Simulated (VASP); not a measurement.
# Ti4Be8H (a cell with a defect) in VASP: further runs, part 2 of 2

VASP 6.6.1. Earlier steps stand in the parts before.

## Step 3: Relaxation of the atoms, PBEsol

Input file INCAR:

```
SYSTEM = Ti4Be8H
PREC     = Accurate       ! precision mode
ENCUT    = 520            ! plane-wave cutoff, eV
EDIFF    = 1E-7           ! SCF threshold, eV
ISMEAR   = 0              ! smearing method
SIGMA    = 0.1            ! smearing width, eV
LREAL    = .FALSE.        ! projectors in reciprocal space
LASPH    = .TRUE.         ! aspherical terms in the spheres
NELM     = 120            ! most SCF steps
ALGO     = Normal         ! electronic algorithm
ISIF     = 2              ! what is computed and relaxed
LWAVE    = .FALSE.        ! write WAVECAR
LCHARG   = .FALSE.        ! write CHGCAR
GGA      = PS             ! functional
IBRION   = 2              ! ionic algorithm
NSW      = 60             ! ionic steps
EDIFFG   = -0.02          ! ionic threshold
GGA_COMPAT= .FALSE.      
NELMIN   = 4            
KPAR     = 4
```

Input file KPOINTS:

```
regular mesh
0
G
  4 4 4
  0 0 0
```

Input file POSCAR:

```
Ti4Be8H
1.0
    0.0000000000      6.4377200000      6.4377200000
    3.2188600000      0.0000000000      3.2188600000
    3.2188600000      3.2188600000      0.0000000000
Ti Be H
4 8 1
Direct
    0.1250000000      0.2500000000      0.2500000000
    0.0000000000      0.0000000000      0.0000000000
    0.6250000000      0.2500000000      0.2500000000
    0.5000000000      0.0000000000      0.0000000000
    0.3125000000      0.1250000000      0.6250000000
    0.3125000000      0.6250000000      0.1250000000
    0.0625000000      0.6250000000      0.6250000000
    0.3125000000      0.6250000000      0.6250000000
    0.8125000000      0.1250000000      0.6250000000
    0.8125000000      0.6250000000      0.1250000000
    0.5625000000      0.6250000000      0.6250000000
    0.8125000000      0.6250000000      0.6250000000
    0.0000000000      0.0000000000      0.3750000000
```

Potentials or basis: VASP PAW PBE potentials, release 64 (Ti_sv, Be, H).

On the command line:

```console
cat potpaw_PBE.64/Ti_sv/POTCAR potpaw_PBE.64/Be/POTCAR potpaw_PBE.64/H/POTCAR > POTCAR
mpirun -np 4 vasp_std > vasp.out
```

OUTCAR:

```text
SYSTEM = Ti4Be8H
   PREC = Accurate
   ENCUT = 520
   EDIFF = 1E-7
   ISMEAR = 0
   LREAL = .FALSE.
   LASPH = .TRUE.
   NELM = 120
   ISIF = 2
   GGA = PS
   IBRION = 2
   NSW = 60
   EDIFFG = -0.02
   NELMIN = 4

 ion  position               nearest neighbor table
   1  0.125  0.250  0.250-  13 1.71   2 2.79   2 2.79   4 2.79   2 2.79
   2  0.000  0.000  0.000-  13 1.71   1 2.79   3 2.79   1 2.79   1 2.79
   3  0.625  0.250  0.250-   4 2.79   4 2.79   2 2.79   4 2.79
   4  0.500  0.000  0.000-   3 2.79   1 2.79   3 2.79   3 2.79
   5  0.312  0.125  0.625-   7 2.28   8 2.28   6 2.28   6 2.28   8 2.28  11 2.28
   6  0.312  0.625  0.125-   7 2.28   8 2.28   5 2.28   8 2.28  11 2.28   5 2.28
   7  0.062  0.625  0.625-  13 1.51   9 2.28  10 2.28  12 2.28   8 2.28   6 2.28   5 2.28
   8  0.312  0.625  0.625-   5 2.28   6 2.28   7 2.28  11 2.28   6 2.28   5 2.28
   9  0.812  0.125  0.625-  13 1.51  12 2.28  11 2.28  10 2.28   7 2.28  10 2.28  12 2.28
  10  0.812  0.625  0.125-  11 2.28  12 2.28   7 2.28   9 2.28  12 2.28   9 2.28
  11  0.562  0.625  0.625-   5 2.28   6 2.28   8 2.28  12 2.28  10 2.28   9 2.28
  12  0.812  0.625  0.625-   7 2.28   9 2.28  10 2.28  11 2.28  10 2.28   9 2.28
  13  0.000  0.000  0.375-   7 1.51   9 1.51   1 1.71   2 1.71

  LATTYP: Found a trigonal (rhomboedric) cell.
 ALAT       =     7.8845645535
 COS(alpha) =     0.8333333333

  Lattice vectors:

 A1 = (   3.2188600000,  -3.2188600000,  -6.4377200000)
 A2 = (   6.4377200000,  -3.2188600000,  -3.2188600000)
 A3 = (   3.2188600000,  -6.4377200000,  -3.2188600000)

Analysis of symmetry for initial positions (statically):
=====================================================================
 Subroutine PRICEL returns:
 Original cell was already a primitive cell.

 Routine SETGRP: Setting up the symmetry group for a
 trigonal (rhombohedral) supercell.

 Subroutine GETGRP returns: Found  1 space group operations
 (whereof  1 operations were pure point group operations)
 out of a pool of 12 trial point group operations.

The static configuration has the point symmetry C_1 .

[... 180 lines left out ...]
  ext. energy  EPLUGINS =         0.00000000
  ---------------------------------------------------
  free energy    TOTEN  =       -70.86859405 eV

  energy without entropy =      -70.77760211  energy(sigma->0) =      -70.82309808

------------------------ aborting loop because EDIFF is reached ----------------------------------------

  FORCE on cell =-STRESS in cart. coord.  units (eV):
  Direction    XX          YY          ZZ          XY          YZ          ZX
  --------------------------------------------------------------------------------------
  -------------------------------------------------------------------------------------
  Total       -0.8924637     -0.8474458     -0.5234888      1.1622417      0.8086755      1.2588270
  in kB      -10.7185213    -10.1778545     -6.2871195     13.9585647      9.7122223     15.1185580
  external PRESSURE =      -9.0611651 kB  Pullay stress =       0.0000000 kB
[... 122 lines left out ...]
  FREE ENERGIE OF THE ION-ELECTRON SYSTEM (eV)
  ---------------------------------------------------
  free  energy   TOTEN  =       -70.9415724808 eV

  energy  without entropy=      -70.8506181058  energy(sigma->0) =      -70.89609529

[... ionic steps 4 to 7 ...]

--------------------------------------- Ionic step        8  -------------------------------------------

 number of electron      65.0000002 magnetization

------------------------ aborting loop because EDIFF is reached ----------------------------------------
[... 89 lines left out ...]
--------------------------------------- Ionic step       10  -------------------------------------------

 number of electron      65.0000002 magnetization

 Free energy of the ion-electron system (eV)
  ---------------------------------------------------
  ext. energy  EPLUGINS =         0.00000000
  ---------------------------------------------------
  free energy    TOTEN  =       -70.95759510 eV

  energy without entropy =      -70.86821344  energy(sigma->0) =      -70.91290427

 E-fermi :   6.9013     XC(G=0): -11.2275

 val. band max:        6.9012828938   @ k =   0.0000   0.0000   0.0000
 cond. band min:       6.9035391692   @ k =   0.5000   0.0000   0.5000
 fundamental gap:      0.0022562754
 Fermi energy:         6.9013133573

 k-point     1 :       0.0000    0.0000    0.0000
  band No.  band energies     occupation
      1     -49.2161      2.00000
      2     -49.1544      2.00000
      3     -49.1094      2.00000
      4     -49.0489      2.00000
      5     -25.7032      2.00000
      6     -25.6969      2.00000
[... 997 lines left out ...]
     38       8.5834      0.00000
     39       8.9097      0.00000

 [... further k-points ...]

------------------------ aborting loop because EDIFF is reached ----------------------------------------

  FORCE on cell =-STRESS in cart. coord.  units (eV):
  Direction    XX          YY          ZZ          XY          YZ          ZX
  --------------------------------------------------------------------------------------
  -------------------------------------------------------------------------------------
  Total       -1.1444343     -1.1918890     -1.2109349      0.5761983      0.5178000      1.1294976
  in kB      -13.7446979    -14.3146308    -14.5433722      6.9201632      6.2187967     13.5653075
  external PRESSURE =     -14.2009003 kB  Pullay stress =       0.0000000 kB
[... 28 lines left out ...]
  FREE ENERGIE OF THE ION-ELECTRON SYSTEM (eV)
  ---------------------------------------------------
  free  energy   TOTEN  =       -70.9575951042 eV

  energy  without entropy=      -70.8682134399  energy(sigma->0) =      -70.91290427

 reached required accuracy - stopping structural energy minimisation
```

OSZICAR:

```text
N       E                     dE             d eps       ncg     rms          rms(c)
DAV:   1     0.739766195295E+03    0.73977E+03   -0.30519E+04  2808   0.181E+03
DAV:   2     0.183335456429E+02   -0.72143E+03   -0.70734E+03  2808   0.553E+02
DAV:   3    -0.759563574143E+02   -0.94290E+02   -0.90643E+02  4464   0.172E+02
[... 129 lines left out ...]
DAV:   5    -0.709576009601E+02    0.56245E-05   -0.10208E-04  3897   0.124E-01    0.251E-02
DAV:   6    -0.709575944408E+02    0.65193E-05   -0.71889E-05  3897   0.113E-01    0.687E-03
DAV:   7    -0.709575957070E+02   -0.12662E-05   -0.16340E-05  4025   0.376E-02    0.680E-03
DAV:   8    -0.709575952192E+02    0.48776E-06   -0.46057E-06  3963   0.267E-02    0.316E-03
DAV:   9    -0.709575950875E+02    0.13172E-06   -0.72754E-07  3440   0.128E-02    0.655E-04
DAV:  10    -0.709575951042E+02   -0.16684E-07   -0.22006E-07  2501   0.371E-03
  10 F= -.70957595E+02 E0= -.70912904E+02  d E =-.210482E-03
```

CONTCAR:

```text
Ti4Be8H
   1.00000000000000
     0.0000000000000000    6.4377199999999997    6.4377199999999997
     3.2188599999999998    0.0000000000000000    3.2188599999999998
     3.2188599999999998    3.2188599999999998    0.0000000000000000
  Ti              Be              H
     4     8     1
Direct
     0.1305493963293335    0.2594551852746338    0.2438226189551360
     0.9976978307470331    0.0010610118325335    0.9975819971743163
     0.6225134813458592    0.2484602770455808    0.2507548388495041
     0.5023866784755074    0.9976677473242730    0.9960247057896039
     0.3138122747025659    0.1267308086167999    0.6226506914051252
     0.3157572082884963    0.6269414383474433    0.1205935833238594
     0.0671133062660285    0.6090852258112703    0.6302464219242782
     0.3124583122030113    0.6287270077817820    0.6234860350583423
     0.8043111277180630    0.1317730153073050    0.6282292016556672
     0.8114803796064162    0.6280463751317311    0.1213229109386456
     0.5618562935775318    0.6273150246647006    0.6216401985859985
     0.8119452247513460    0.6202051861722345    0.6250318191019469
     0.9981184859888085    0.9945316966897120    0.3936149772375765

  0.00000000E+00  0.00000000E+00  0.00000000E+00
  0.00000000E+00  0.00000000E+00  0.00000000E+00
  0.00000000E+00  0.00000000E+00  0.00000000E+00
  0.00000000E+00  0.00000000E+00  0.00000000E+00
  0.00000000E+00  0.00000000E+00  0.00000000E+00
  0.00000000E+00  0.00000000E+00  0.00000000E+00
  0.00000000E+00  0.00000000E+00  0.00000000E+00
  0.00000000E+00  0.00000000E+00  0.00000000E+00
  0.00000000E+00  0.00000000E+00  0.00000000E+00
  0.00000000E+00  0.00000000E+00  0.00000000E+00
  0.00000000E+00  0.00000000E+00  0.00000000E+00
  0.00000000E+00  0.00000000E+00  0.00000000E+00
  0.00000000E+00  0.00000000E+00  0.00000000E+00
```

Run time: 15 min. Hardware: 4 MPI ranks of Intel Xeon Platinum 8375C at 2.90GHz (Ice Lake), shared host; peak memory 0.39 GiB.

Results:

- Free energy: -70.9576 eV
- Energy gained by relaxing: 6.8 meV/atom
- Ionic steps: 10
- Pressure after relaxing: -1.4 GPa
- Largest force after relaxing: 0.012 eV/Å
- Band gap on the k mesh: zero (an odd number of electrons rules out a gap without spin polarisation)

Forces in eV/Å, atoms in the order of the input:
```
Ti   0.002  0.008 -0.007
Ti  -0.002  0.003 -0.006
Ti   0.003 -0.003  0.000
Ti  -0.006 -0.010 -0.002
Be  -0.007  0.004 -0.001
Be  -0.004 -0.004  0.004
Be   0.008  0.001 -0.004
Be  -0.005  0.000  0.004
Be   0.002  0.007 -0.001
Be   0.002 -0.002  0.004
Be   0.000 -0.010  0.002
Be   0.007  0.004  0.004
H    0.001  0.001  0.002
```

Step by step:
```
step  energy change (eV)  largest force (eV/Å)  pressure (GPa)
   1              0.0000                1.0150           -0.91
   2             -0.0684                0.2604           -1.32
   3             -0.0730                0.1986           -1.41
   4             -0.0813                0.1235           -1.41
   5             -0.0852                0.1464           -1.40
   6             -0.0873                0.0954           -1.41
   7             -0.0882                0.0467           -1.42
   8             -0.0887                0.0234           -1.42
   9             -0.0888                0.0354           -1.42
  10             -0.0890                0.0121           -1.42
```

Final structure:
```yaml
crystal:
  lattice:
    - [0.00000, 6.43772, 6.43772]
    - [3.21886, 0.00000, 3.21886]
    - [3.21886, 3.21886, 0.00000]
  atoms:
    - { symbol: Ti, position: [0.13055, 0.25946, 0.24382] }
    - { symbol: Ti, position: [0.99770, 0.00106, 0.99758] }
    - { symbol: Ti, position: [0.62251, 0.24846, 0.25075] }
    - { symbol: Ti, position: [0.50239, 0.99767, 0.99602] }
    - { symbol: Be, position: [0.31381, 0.12673, 0.62265] }
    - { symbol: Be, position: [0.31576, 0.62694, 0.12059] }
    - { symbol: Be, position: [0.06711, 0.60909, 0.63025] }
    - { symbol: Be, position: [0.31246, 0.62873, 0.62349] }
    - { symbol: Be, position: [0.80431, 0.13177, 0.62823] }
    - { symbol: Be, position: [0.81148, 0.62805, 0.12132] }
    - { symbol: Be, position: [0.56186, 0.62732, 0.62164] }
    - { symbol: Be, position: [0.81195, 0.62021, 0.62503] }
    - { symbol: H, position: [0.99812, 0.99453, 0.39361] }
```

Caveat: the k points lie up to 0.40 Å⁻¹ apart, too coarse for converged energies and pressures of a metal; the PAW data sets were made with another functional, which shifts forces and pressure a little.
